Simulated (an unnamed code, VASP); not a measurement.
# Cross-check of CeO2 between VASP and the unnamed code

One calculation is typed for both programs; each brings its own data sets. How far apart do they land? The cell is taken from a series of runs on this material, whose earlier steps may have relaxed, scaled, displaced or heated it; both programs get it as it stands.

Calculated with the unnamed code; plane waves, with VASP 6.6.1 beside it; PBEsol, DFT+U.

### Step 1. Set-up

The structure is cubic, space group Fm-3m (No. 225). Conventional cell: a = 5.407 Å, b = 5.407 Å, c = 5.407 Å, α = 90.00°, β = 90.00°, γ = 90.00°. Ce has 8 O at 2.34 Å nearest. Nearest to O lie 4 Ce at 2.34 Å. Farther neighbours and most contacts between anions are not listed.

Coordinates:

```cif
data_structure
_symmetry_space_group_name_H-M 'P 1'
_symmetry_Int_Tables_number 1
_cell_length_a 3.8235
_cell_length_b 3.8235
_cell_length_c 3.8235
_cell_angle_alpha 60.000
_cell_angle_beta 60.000
_cell_angle_gamma 60.000
_cell_volume 39.53
loop_
_atom_site_label
_atom_site_type_symbol
_atom_site_fract_x
_atom_site_fract_y
_atom_site_fract_z
_atom_site_occupancy
Ce1 Ce 0.00000 0.00000 0.00000 1
O2 O 0.25000 0.25000 0.25000 1
O3 O 0.75000 0.75000 0.75000 1
```

### Step 2. The unnamed code: zone-centre phonons, PBEsol, DFT+U

The unnamed code runs on its default PAW (the set named soft_2) files.

Second derivatives magnify differences that forces hide, and they need a tight electronic threshold.

input.yaml

```yaml
crystal:
  lattice:
    - [0.0, 2.70365, 2.70365]
    - [2.70365, 0.0, 2.70365]
    - [2.70365, 2.70365, 0.0]
  atoms:
    - { symbol: Ce, position: [0.0, 0.0, 0.0] }
    - { symbol: O, position: [0.25, 0.25, 0.25] }
    - { symbol: O, position: [0.75, 0.75, 0.75] }
kpoints:
  mp_grid: { grid: [8, 8, 8] }
hamiltonian:
  xc: pbesol
  hubbard:
    sites: [{ species: Ce, l: f, u_eff: 5.0 }]
    projectors: ortho-atomic
scf:
  occupations: { method: fixed }
  convergence: { dr2_threshold: 1.0e-10 }
output:
  eigenvalues: true
phonons:
  method: dfpt
  dielectric: true
  rigid_motions: translations
```

Run with:

```sh
> dft run input.yaml --threads 4 --pin off --max-ram 15360MiB --backend cpu --events-out ev --progress --plain --runs-dir out
```

Numbers of over 12 decimals in the logs are rounded to 6 here.

Log:

```text
Engine: dft, aarch64-unknown-linux-gnu
Pseudopotentials: kind: paw
Pseudopotential: Ce, paw, valence charge 12, recommended cutoff 420 eV (normal), Ce.paw
Pseudopotential: O, paw, valence charge 6, recommended cutoff 420 eV (normal), O.paw
Functional definition: PBEsol
  exchange = pbesol_x
  correlation = pbesol_c
Crystal: 3 atoms, lattice volume = 39.526 Å³
Basis set: ecut = 420 eV, 749 PW (Γ), exchange–correlation on 54×54×54 points (8 copies of the dense FFT grid, shifted against one another)
Bands: 16, of which v1, the nominal top of the filled ones, is band 12 counted from 1 (11 counted from 0)
Symmetry: 48 space group operations
k-points: 95 of 512 (irreducible under 4 space group operations, time reversal used)
Non-local potential: Ce, projectors of the file, l = 0: 3, l = 1: 2, l = 2: 2, l = 3: 3
Non-local potential: O, projectors of the file, l = 0: 2, l = 1: 2, l = 2: 1
PAW form: soft (Blöchl's): semilocal exchange-correlation on the pseudo side does not see the compensation charge
PAW frozen core: Ce, regenerated for the run's functional, and the local potential with it (the file was generated under x = pbe(κ = 0.804, μ = 0.219515), c = pbe(β = 0.066725))
PAW frozen core: O, regenerated for the run's functional, and the local potential with it (the file was generated under x = pbe(κ = 0.804, μ = 0.219515), c = pbe(β = 0.066725))
PAW one-centre angular grid: Ce, 590 points (default); XC on 64 Gauss nodes
PAW one-centre angular grid: O, 110 points (default); XC on 64 Gauss nodes
Initial density: superposition of atomic densities (chi_scale 0.1, normalization cell, long waves kept (reshape's long-wave potential 0.00 eV rms))
Initial wavefunctions: pseudopotential atomic-orbital guess
Functional: x = pbesol(κ = 0.804, μ = 0.123457), c = pbesol(β = 0.046)
SCF iter   1: F=—  HF=-7614.069745 eV  |F-HF|=—  |Δ(HF+E_count)|=         —  Δρ=2.15e-1  dr2=1.05e1  ethr=3.10e-3  ⟨swp⟩=3.1  Hψ=6740  notcnv=0  defer=53
preconditioner: auto → none  [insulator: Δε(μ)=5.643 eV  Ē_g=15.209 eV  n_scr=14 (ndim 8)  ℏωp=27.7 eV  f_vac=0.002  ε∞_Penn≈4.3]
SCF iter   2: F=—  HF=-7612.652266 eV  |F-HF|=—  |Δ(HF+E_count)|=    1.42e0  Δρ=2.93e-1  dr2=4.08e1  ethr=3.10e-3  ⟨swp⟩=5.8  Hψ=5696  notcnv=0  defer=38  recentre
SCF iter   3: F=—  HF=-7611.857656 eV  |F-HF|=—  |Δ(HF+E_count)|=   7.95e-1  Δρ=1.49e-1  dr2=5.62e0  ethr=3.10e-3  ⟨swp⟩=4.6  Hψ=6081  notcnv=0  defer=60
SCF iter   4: F=—  HF=-7610.470978 eV  |F-HF|=—  |Δ(HF+E_count)|=    1.39e0  Δρ=9.39e-2  dr2=1.65e0  ethr=3.10e-3  ⟨swp⟩=3.9  Hψ=4705  notcnv=0  defer=72
SCF iter   5: F=—  HF=-7610.239597 eV  |F-HF|=—  |Δ(HF+E_count)|=   2.31e-1  Δρ=7.70e-2  dr2=2.60e0  ethr=3.10e-3  ⟨swp⟩=5.1  Hψ=4629  notcnv=0  defer=92
SCF iter   6: F=—  HF=-7610.090262 eV  |F-HF|=—  |Δ(HF+E_count)|=   1.49e-1  Δρ=5.41e-2  dr2=1.29e0  ethr=3.10e-3  ⟨swp⟩=2.5  Hψ=2523  notcnv=0  defer=33
SCF iter   7: F=—  HF=-7609.964314 eV  |F-HF|=—  |Δ(HF+E_count)|=   1.26e-1  Δρ=1.64e-2  dr2=1.23e-1  ethr=3.10e-3  ⟨swp⟩=3.6  Hψ=2845  notcnv=0  defer=67
SCF iter   8: F=—  HF=-7609.950617 eV  |F-HF|=—  |Δ(HF+E_count)|=   1.37e-2  Δρ=9.89e-3  dr2=4.48e-2  ethr=5.13e-4  ⟨swp⟩=2.7  Hψ=2361  notcnv=0  defer=64
SCF iter   9: F=—  HF=-7609.944635 eV  |F-HF|=—  |Δ(HF+E_count)|=   5.98e-3  Δρ=3.95e-3  dr2=6.86e-3  ethr=1.87e-4  ⟨swp⟩=3.3  Hψ=2360  notcnv=0  defer=133
SCF iter  10: F=—  HF=-7609.943434 eV  |F-HF|=—  |Δ(HF+E_count)|=   1.20e-3  Δρ=1.27e-3  dr2=6.86e-4  ethr=2.86e-5  ⟨swp⟩=3.7  Hψ=2422  notcnv=0  defer=168
[...]
SCF iter  13: F=—  HF=-7609.943318 eV  |F-HF|=—  |Δ(HF+E_count)|=   5.95e-7  Δρ=7.12e-6  dr2=2.78e-8  ethr=5.56e-9  ⟨swp⟩=2.8  Hψ=2681  notcnv=0  defer=142
SCF iter  14: F=—  HF=-7609.943318 eV  |F-HF|=—  |Δ(HF+E_count)|=   4.79e-9  Δρ=8.42e-7  dr2=2.90e-10  ethr=1.16e-10  ⟨swp⟩=2.7  Hψ=2705  notcnv=0  defer=140
SCF iter  15: F=-7609.943318 eV  HF=-7609.943318 eV  |F-HF|=0.00e0  |Δ(HF+E_count)|=  5.28e-11  Δρ=5.25e-8  dr2=8.06e-13  ethr=1.00e-12  ⟨swp⟩=11.9  Hψ=11741  notcnv=0
SCF 1 converged in 15 iterations: F = -7609.943318 eV  dr2 = 8.06e-13
  greatest PAW one-centre occupation: 0.993 electrons in one spin orbital (limit 2), on the Ce atom at site 0 (counted from 0), in its partial waves of l = 0
DFPT response loops at Γ: preconditioner auto → none (the input reference at scf.mixing.eps_inf says where Resta's filter doesn't serve); β = 0.50; Broyden in place of MSR1
── the response to a field inside a basis, on 8×8×8 k-points: an SCF that follows is theirs, and a resumed run solves both again ──
Bands: 13, of which v1, the nominal top of the filled ones, is band 12 counted from 1 (11 counted from 0)
k-points: 60 of 512 (irreducible under 12 space group operations)
Initial density: handed on by an earlier stage of this run
Initial wavefunctions: pseudopotential atomic-orbital guess (no wavefunctions were taken with the density)
Eigensolver: Dense (60 Hₖ)
SCF iter   1: F=—  HF=-7609.945309 eV  |F-HF|=—  |Δ(HF+E_count)|=         —  Δρ=5.63e-4  dr2=1.96e-5  ethr=1.00e-1
preconditioner: auto → none  [insulator: Δε(μ)=2.432 eV  Ē_g=10.715 eV  n_scr=14 (ndim 8)  ℏωp=27.7 eV  f_vac=0.033  ε∞_Penn≈7.7]
SCF iter   2: F=—  HF=-7609.945314 eV  |F-HF|=—  |Δ(HF+E_count)|=   5.20e-6  Δρ=2.89e-4  dr2=1.88e-5  ethr=8.15e-8
SCF iter   3: F=—  HF=-7609.945322 eV  |F-HF|=—  |Δ(HF+E_count)|=   8.02e-6  Δρ=3.79e-4  dr2=5.43e-5  ethr=7.81e-8  recentre
SCF iter   4: F=—  HF=-7609.945314 eV  |F-HF|=—  |Δ(HF+E_count)|=   7.57e-6  Δρ=4.55e-5  dr2=2.45e-7  ethr=7.81e-8
SCF iter   5: F=—  HF=-7609.945314 eV  |F-HF|=—  |Δ(HF+E_count)|=   1.22e-7  Δρ=8.68e-6  dr2=9.86e-9  ethr=1.02e-9
SCF iter   6: F=—  HF=-7609.945314 eV  |F-HF|=—  |Δ(HF+E_count)|=   4.31e-9  Δρ=5.77e-7  dr2=1.06e-10  ethr=4.11e-11
SCF iter   7: F=-7609.945314 eV  HF=-7609.945314 eV  |F-HF|=1.00e-11  |Δ(HF+E_count)|=  4.55e-12  Δρ=1.44e-7  dr2=8.79e-12  ethr=1.00e-12
SCF 1 converged in 7 iterations: F = -7609.945314 eV  dr2 = 8.79e-12
DFPT response loops at Γ: mixed as the last ones told, above
SCF converged after 15 iterations
Free energy (F): -7609.943318 eV
Harris-Foulkes:  -7609.943318 eV  (|F-HF|=0.00e0)
Internal energy: -7609.943318 eV  (E = F + TS)
E sigma→0 (E₀):  -7609.943318 eV
Fermi energy:    11.433697 eV
--- Per-component energies (eV) ---
  E_band       = 27.477930
  E_kinetic    = 746.135489
  E_local      = -910.954028  (includes V_loc(G=0)·N_el)
  E_nonlocal   = 20.464405
  E_hartree    = 323.260366
  E_xc         = -379.898171
  E_vxc        = -449.935625  (∫ρ·V_xc dr)
  E_hubbard    = 1.689631  (on-site DFT+U / exact-exchange correction)
  E_vhub       = 1.549487  (the Hubbard potential's part of the band-sum identity)
  E_paw        = -5680.326910  (= ΣΔE_a)
  E_vpaw       = -26.307419  (= ΣTr[D̂ρ^β])
  E_aug_tail   = 0.004873  (compensation charges beyond the density's cutoff)
  E_ewald      = -1730.615845
  E_core_change = 0.296871  (= ΣΔE_core)
  E_smearing   = -0.000000  (= −TS)
  E_closure    = -0.000000  (closes the sum)
  Σ components = -7609.943318   (vs F -7609.943318, Δ=0.00e0)
--- Band table (eV; the first three rows and the last of 95) ---
  k-point 0: bands = [... 8 lower, 7.3043, 10.9582, 10.9582, 10.9582, 13.9118, 14.2443, 14.2443, 14.2443]
  k-point 1: bands = [... 8 lower, 7.7179, 10.7719, 10.8573, 10.8573, 13.9301, 14.2253, 14.2253, 14.2455]
  k-point 2: bands = [... 8 lower, 8.6981, 10.4244, 10.6851, 10.6851, 13.9803, 14.1607, 14.1607, 14.2482]
  k-point 94: bands = [... 8 lower, 10.2803, 10.2803, 10.6315, 10.7612, 13.9126, 14.0567, 14.0567, 14.2681]
Occupation matrices written to <dir>
--- Phonons (Γ-DFPT): 2 representative perturbations + reference, on 95 of 512 k-points (Σ response iterations 20) ---
  k mesh reduced under 4 symmetry operations, with k and −k counted as one. Each operation leaves every solved perturbation unchanged. A smaller set is not considered because the run has a Hubbard term
  ASR residual: 4.703e-5 → 0.000e0 eV/Å²; symmetrization residual: 1.055e-7 eV/Å²
  ASR residual per site (eV/Å²): 4.70e-5 5.37e-7 5.37e-7
  Γ frequencies (cm⁻¹): 0.00 0.00 0.00 280.94 280.94 280.94 448.11 448.11 448.11
  ε∞ (high-frequency dielectric tensor):
        6.486214    -0.000000     0.000000
       -0.000000     6.486214     0.000000
        0.000000     0.000000     6.486214
  ε⁰ (static dielectric tensor: ions relaxed, cell fixed):
       25.161176     0.000000     0.000000
        0.000000    25.161176     0.000000
        0.000000     0.000000    25.161176
  ε⁰ − ε∞ (ionic part):
       18.674962     0.000000     0.000000
        0.000000    18.674962     0.000000
        0.000000     0.000000    18.674962
  softest optical mode at Γ: 280.94 cm⁻¹; the repairs (sum rule, projections) moved no ω² at Γ by more than (0.33 cm⁻¹)²
  Born effective charges Z* (e; rows j = field, columns β = displacement):
    site 0:
         5.55349   -0.00000   -0.00000
        -0.00000    5.55349    0.00000
        -0.00000   -0.00000    5.55349
    site 1:
        -2.77675    0.00000    0.00000
         0.00000   -2.77675   -0.00000
         0.00000    0.00000   -2.77675
    site 2:
        -2.77675    0.00000    0.00000
         0.00000   -2.77675   -0.00000
         0.00000    0.00000   -2.77675
  Z* charge neutrality: 3.410e-4 e pre-enforcement
  solved inside a basis spanned on kpoints, on 8×8×8 k-points, its susceptibility summed on 12×12×12: ε∞ is read to err by 1.9e-2, Z* by 1.9e-2 e (field_mesh: kpoints solves on kpoints); Z* is corrected for what the basis lacks
  optical modes at Γ without the LO–TO term, one row a degenerate level:
      ω (cm⁻¹)  modes    IR ((D/Å)²/amu)
        280.94      3            81.9449
        448.11      3             0.0000
  optical modes at Γ + LO–TO along q̂ = [1.0000, 0.0000, 0.0000]:
      ω (cm⁻¹)  modes    IR ((D/Å)²/amu)
        280.94      2            54.6299
        448.11      3             0.0000
        553.32      1            27.3150
  optical modes at Γ + LO–TO along q̂ = [0.0000, 1.0000, 0.0000]:
      ω (cm⁻¹)  modes    IR ((D/Å)²/amu)
        280.94      2            54.6299
        448.11      3             0.0000
        553.32      1            27.3150
  optical modes at Γ + LO–TO along q̂ = [0.0000, 0.0000, 1.0000]:
      ω (cm⁻¹)  modes    IR ((D/Å)²/amu)
        280.94      2            54.6299
        448.11      3             0.0000
        553.32      1            27.3150
```

It took 32 s on 4 threads of Arm Neoverse V1, shared host; peak memory 0.65 GiB.

Reading the cycles: dr2 is the Hartree energy of the density residual (eV), the measure of convergence; HF is the Harris–Foulkes estimate of the energy, which meets the free energy F at convergence.

(Continued in part 2 of 2.)

[Lines on the potential files, build, host, timing and source positions are cut from VASP's logs without a mark.]

[Logs are printed without paths, hosts, clocks, repeated set-up lines and the standing remarks that a program may print on its own settings, such as how far it seeks lower states.]

[Hosts, paths, dates, database ids (printed as entryN), source tags and the programs' standing remarks are cut or masked in the printed files.]

[VASP runs that did not converge can be left out without a line of their own.]
